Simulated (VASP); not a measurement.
# SiGe (P6_3mc) in VASP: notebook

One crystal, SiGe, is run at these levels: PBE; tasks: single point.

Program: VASP 6.6.1. These are calculated values, not measurements. Logs are shortened: lines on timing, memory, paths and dates and some standing lists are left out, and cuts for length are marked.

### Step 1. The crystal as given

It takes space group P6_3mc (No. 186, hexagonal). Conventional cell: a = 3.904 Å, b = 3.904 Å, c = 6.451 Å, α = 90.00°, β = 90.00°, γ = 120.00°. Ge (site symmetry 3m) has 4 Si at 2.40 to 2.41 Å as nearest neighbours. Si (site symmetry 3m) is surrounded by 4 Ge at 2.40 to 2.41 Å.

The cell comes from a database or a generator and needn't be the stable form of this composition.

### Step 2. Single point, PBE

Contents of INCAR:

```
  PREC = Low
  ENCUT = 520
  EDIFF = 1E-6
  ISMEAR = 1
  SIGMA = 0.15
  LREAL = False
  LASPH = True
  NELM = 100
  ALGO = Normal
  ISIF = 2
  LWAVE = False
  LCHARG = False
  GGA = PE
  NBANDS = 26
  ADDGRID = False
```

Contents of KPOINTS:

```
Automatic mesh
0
Gamma
  14 14 8
```

Contents of POSCAR:

```
SiGe
1.0
    3.9044512986      0.0000000000      0.0000000000
   -1.9522256493      3.3813540124      0.0000000000
    0.0000000000      0.0000000000      6.4507830000
Ge Si
2 2
Direct
    0.3333333333      0.6666666667      0.0003920000
    0.6666666667      0.3333333333      0.5003920000
    0.3333333333      0.6666666667      0.3746070000
    0.6666666667      0.3333333333      0.8746070000
```

Potentials or basis: VASP PAW PBE potentials, release 64 (Ge_d, Si).

On the command line:

```bash
cat potpaw_PBE.64/Ge_d/POTCAR potpaw_PBE.64/Si/POTCAR > POTCAR
mpirun -np 1 vasp_std > vasp.out
```

OUTCAR:

```text
PREC = Low
   ENCUT = 520
   EDIFF = 1E-6
   ISMEAR = 1
   LREAL = False
   LASPH = True
   NELM = 100
   ISIF = 2
   GGA = PE

 Found    120 irreducible k-points:

 Following reciprocal coordinates:
            Coordinates               Weight
  0.000000  0.000000  0.000000      1.000000
  0.071429 -0.000000  0.000000      6.000000
  0.142857  0.000000  0.000000      6.000000
  0.214286 -0.000000  0.000000      6.000000
  0.285714  0.000000  0.000000      6.000000
  0.357143 -0.000000  0.000000      6.000000
   k-points           NKPTS =    120   k-points in BZ     NKDIM =    120   number of bands    NBANDS=     26
   number of dos      NEDOS =    301   number of ions     NIONS =      4
   total plane-waves  NPLWV =  20736
   dimension x,y,z NGX =    24 NGY =   24 NGZ =   36
   dimension x,y,z NGXF=    24 NGYF=   24 NGZF=   36
   ions per type =               2   2
   NGX,Y,Z   is equivalent  to a cutoff of  10.22, 10.22,  9.28 a.u.
   NGXF,Y,Z  is equivalent  to a cutoff of  10.22, 10.22,  9.28 a.u.
 SYSTEM =  unknown system
   PREC   = low       normal or accurate (medium, high low for compatibility)
   ISTART =      0    job   : 0-new  1-cont  2-samecut
   ICHARG =      2    charge: 1-file 2-atom 10-const
   ISPIN  =      1    spin polarized calculation?
   LNONCOLLINEAR =      F non collinear calculations
   LSORBIT =      F    spin-orbit coupling
   LASPH  =      T    aspherical Exc in radial PAW
   ENCUT  =  520.0 eV  38.22 Ry    6.18 a.u.   7.26  7.26 11.99*2*pi/ulx,y,z
   NELM   =    100;   NELMIN=  2; NELMDL= -5     # of ELM steps
   EDIFF  = 0.1E-05   stopping-criterion for ELM
   LREAL  =      F    real-space projection
   EDIFFG = 0.1E-04   stopping-criterion for IOM
   NSW    =      0    number of steps for IOM
   IBRION =     -1    ionic relax: 0-MD 1-quasi-New 2-CG
   NFREE  =      0    steps in history (QN), initial steepest desc. (CG)
   ISIF   =      2    stress and relaxation
   ISYM   =      2    0-nonsym 1-usesym 2-fastsym
   POTIM  = 0.5000    time-step for ionic-motion
   TEBEG  =    0.0;   TEEND  =   0.0 temperature during run
   PSTRESS=    0.0 pullay stress
   NELECT =      36.0000    total number of electrons
   NUPDOWN=      -1.0000    fix difference up-down
   EMIN   =  10.00;   EMAX   =-10.00  energy-range for DOS
   EFERMI =   0.00;   METHOD = LEGACY
   ISMEAR =     1;   SIGMA  =   0.15  broadening in eV -4-tet -1-fermi 0-gaus
   EFERMI_NEDOS =   21; number of points for ismear=-14 and -15
   IALGO  =     38    algorithm
   IMIX   =      4    mixing-type and parameters
     AMIX     =   0.40;   BMIX     =  1.00
     AMIX_MAG =   1.60;   BMIX_MAG =  1.00
  volume/ion in A,a.u.               =      21.29       143.68
  Fermi-wavevector in a.u.,A,eV,Ry     =   1.228631  2.321775 20.538443  1.509533
  Thomas-Fermi vector in A             =   2.363549
   LORBIT       =      0    0 simple, 1 ext, 2 COOP (PROOUT), +10 PAW based schemes
   GGA     = PE    functional components
   LHFCALC =     F    Hartree Fock is set to
   AEXX    =    0.0000 exact exchange contribution
   IVDW    =     0    specifies the selected vdW correction
   LEPSILON=     F    determine dielectric tensor
   LRPA    =     F    only Hartree local field effects (RPA)
 non-spin polarized calculation
 Methfessel and Paxton  Order N= 1 SIGMA  =   0.15
  energy-cutoff  :      520.00
  volume of cell :       85.17
 maximum number of plane-waves:      2316
   NGX = 15   NGY = 15   NGZ = 23

 number of electron      35.9999985 magnetization

 Free energy of the ion-electron system (eV)
  ---------------------------------------------------
  ext. energy  EPLUGINS =         0.00000000
  ---------------------------------------------------
  free energy    TOTEN  =       -19.72087530 eV

  energy without entropy =      -19.72102541  energy(sigma->0) =      -19.72092534

 E-fermi :   5.6559     XC(G=0):  -9.6899

 val. band max:        5.6073800341   @ k =   0.0000   0.0000   0.0000
 cond. band min:       6.0632482217   @ k =   0.5000  -0.0000   0.0000
 fundamental gap:      0.4558681876
 Fermi energy:         5.6558532180

 k-point     1 :       0.0000    0.0000    0.0000
  band No.  band energies     occupation
      1     -18.9542      2.00000
      2     -18.9541      2.00000
      3     -18.9505      2.00000
      4     -18.9504      2.00000
      5     -18.9478      2.00000
      6     -18.9475      2.00000
[... 18 lines left out ...]
     25       9.9108      0.00000
     26      12.1820      0.00000

 k-point     2 :       0.0714   -0.0000    0.0000
  band No.  band energies     occupation
      1     -18.9542      2.00000
      2     -18.9538      2.00000
      3     -18.9506      2.00000
      4     -18.9501      2.00000
      5     -18.9476      2.00000
      6     -18.9472      2.00000
[... 18 lines left out ...]
     25      10.1422      0.00000
     26      11.7187      0.00000

 k-point     3 :       0.1429    0.0000    0.0000
  band No.  band energies     occupation
      1     -18.9545      2.00000
      2     -18.9531      2.00000
      3     -18.9508      2.00000
      4     -18.9493      2.00000
      5     -18.9471      2.00000
      6     -18.9463      2.00000
[... 18 lines left out ...]
     25      10.7650      0.00000
     26      11.0038      0.00000

 k-point     4 :       0.2143   -0.0000    0.0000
  band No.  band energies     occupation
      1     -18.9551      2.00000
      2     -18.9521      2.00000
      3     -18.9511      2.00000
      4     -18.9484      2.00000
      5     -18.9461      2.00000
      6     -18.9450      2.00000
[... 18 lines left out ...]
     25      11.6078      0.00000
     26      11.6475      0.00000

 k-point     5 :       0.2857    0.0000    0.0000
  band No.  band energies     occupation
      1     -18.9560      2.00000
      2     -18.9518      2.00000
      3     -18.9506      2.00000
      4     -18.9474      2.00000
      5     -18.9449      2.00000
      6     -18.9436      2.00000
[... 18 lines left out ...]
     25      12.2941      0.00000
     26      12.5832      0.00000

 k-point     6 :       0.3571   -0.0000    0.0000
  band No.  band energies     occupation
      1     -18.9569      2.00000
      2     -18.9523      2.00000
      3     -18.9496      2.00000
      4     -18.9466      2.00000
      5     -18.9437      2.00000
      6     -18.9424      2.00000
[... 18 lines left out ...]
     25      12.3769      0.00000
     26      13.0720      0.00000

 [... further k-points ...]

------------------------ aborting loop because EDIFF is reached ----------------------------------------

  FORCE on cell =-STRESS in cart. coord.  units (eV):
  Direction    XX          YY          ZZ          XY          YZ          ZX
  --------------------------------------------------------------------------------------
  -------------------------------------------------------------------------------------
  Total        1.0771816      1.0771816      1.3078816      0.0000000     -0.0000000      0.0000000
  in kB       20.2645255     20.2645255     24.6045787      0.0000000     -0.0000000      0.0000000
  external PRESSURE =      21.7112099 kB  Pullay stress =       0.0000000 kB

 VOLUME and BASIS-vectors are now :
 -----------------------------------------------------------------------------
  energy-cutoff  :      520.00
  volume of cell :       85.17
      direct lattice vectors                 reciprocal lattice vectors
     3.904451299  0.000000000  0.000000000     0.256117934  0.147869758  0.000000000
    -1.952225649  3.381354012  0.000000000     0.000000000  0.295739516  0.000000000
     0.000000000  0.000000000  6.450783000     0.000000000  0.000000000  0.155019941

 POSITION                                       TOTAL-FORCE (eV/Angst)
 -----------------------------------------------------------------------------------
     -0.00000      2.25424      0.00253        -0.000000      0.000000      0.014383
      1.95223      1.12712      3.22792         0.000000      0.000000      0.014383
     -0.00000      2.25424      2.41651        -0.000000      0.000000     -0.014383
      1.95223      1.12712      5.64190         0.000000      0.000000     -0.014383
 -----------------------------------------------------------------------------------
    total drift:                               -0.000024     -0.000041     -0.027376

  FREE ENERGIE OF THE ION-ELECTRON SYSTEM (eV)
  ---------------------------------------------------
  free  energy   TOTEN  =       -19.7208753026 eV

  energy  without entropy=      -19.7210254108  energy(sigma->0) =      -19.72092534
```

Wall time 69 s (1 thread of AMD EPYC 9R45 (Zen 5), shared host); peak memory 0.26 GiB.

The run converged, but some of its settings lie outside the range that counts as converged, so its numbers aren't taken as properties of the crystal.

Results:

```yaml
Free_energy: -19.7209 eV
Pressure: 2.2 GPa
Largest_force: 0.014 eV/Å
Band_gap_on_the_k_mesh: 0.46 eV, indirect (least direct gap 0.47 eV)
```

### Step 3. Single point, PBE

INCAR, as its differences from that of step 2:

```diff
@@ -1,2 +1,2 @@
-  PREC = Low
+  PREC = Normal
   ENCUT = 520
```

KPOINTS is that of step 2.

POSCAR is that of step 2.

Potentials or basis: VASP PAW PBE potentials, release 64 (Ge_d, Si).

On the command line:

```bash
cat potpaw_PBE.64/Ge_d/POTCAR potpaw_PBE.64/Si/POTCAR > POTCAR
mpirun -np 1 vasp_std > vasp.out
```

Run time: 82 s. Hardware: 1 thread of AMD EPYC 9R45 (Zen 5), shared host; peak memory 0.28 GiB.

The run converged, but some of its settings lie outside the range that counts as converged, so its numbers aren't taken as properties of the crystal.

Results:

* Free energy: -19.7170 eV
* Pressure: 2.2 GPa
* Largest force: 0.015 eV/Å
* Band gap on the k mesh: 0.46 eV, indirect (least direct gap 0.47 eV)

### Step 4. Single point, PBE

INCAR, as its differences from that of step 3:

```diff
@@ -1,2 +1,2 @@
-  PREC = Normal
+  PREC = Accurate
   ENCUT = 520
@@ -5,3 +5,3 @@
   SIGMA = 0.15
-  LREAL = False
+  LREAL = Auto
   LASPH = True
```

KPOINTS is that of step 3.

POSCAR is that of step 3.

On the command line:

```bash
cat potpaw_PBE.64/Ge_d/POTCAR potpaw_PBE.64/Si/POTCAR > POTCAR
mpirun -np 1 vasp_std > vasp.out
```

Wall time 3 min (1 thread of AMD EPYC 9R45 (Zen 5), shared host); peak memory 0.27 GiB.

These settings aren't checked as converged: the numbers below hold their error.

Results:

```yaml
Free_energy: -19.7185 eV
Pressure: 2.2 GPa
Largest_force: 0.014 eV/Å
Band_gap_on_the_k_mesh: 0.46 eV, indirect (least direct gap 0.47 eV)
```

### Step 5. Single point, PBE

INCAR, as its differences from that of step 4:

```diff
@@ -2,6 +2,6 @@
   ENCUT = 520
-  EDIFF = 1E-6
+  EDIFF = 1E-4
   ISMEAR = 1
   SIGMA = 0.15
-  LREAL = Auto
+  LREAL = False
   LASPH = True
```

KPOINTS is that of step 4.

POSCAR is that of step 4.

On the command line:

```bash
cat potpaw_PBE.64/Ge_d/POTCAR potpaw_PBE.64/Si/POTCAR > POTCAR
mpirun -np 1 vasp_std > vasp.out
```

It took 90 s on 1 thread of AMD EPYC 9R45 (Zen 5), shared host; peak memory 0.31 GiB.

These settings aren't checked as converged: the numbers below hold their error.

Results:

```
Free energy            : -19.7168 eV
Pressure               : 2.1 GPa
Largest force          : 0.016 eV/Å
Band gap on the k mesh : 0.46 eV, indirect (least direct gap 0.47 eV)
```

### Step 6. For comparison

An earlier run on the cell as given: functional PBEsol; potentials or basis VASP PAW PBE potentials, release 64 (Ge_d, Si); cutoff 520 eV; k mesh 8 × 8 × 4; occupations fermi-dirac, width 0.05 eV; no spin polarisation.

* Pressure: -0.3 GPa
* Largest force: 0.010 eV/Å
* Band gap on the k mesh: 0.35 eV, indirect (least direct gap 0.40 eV)
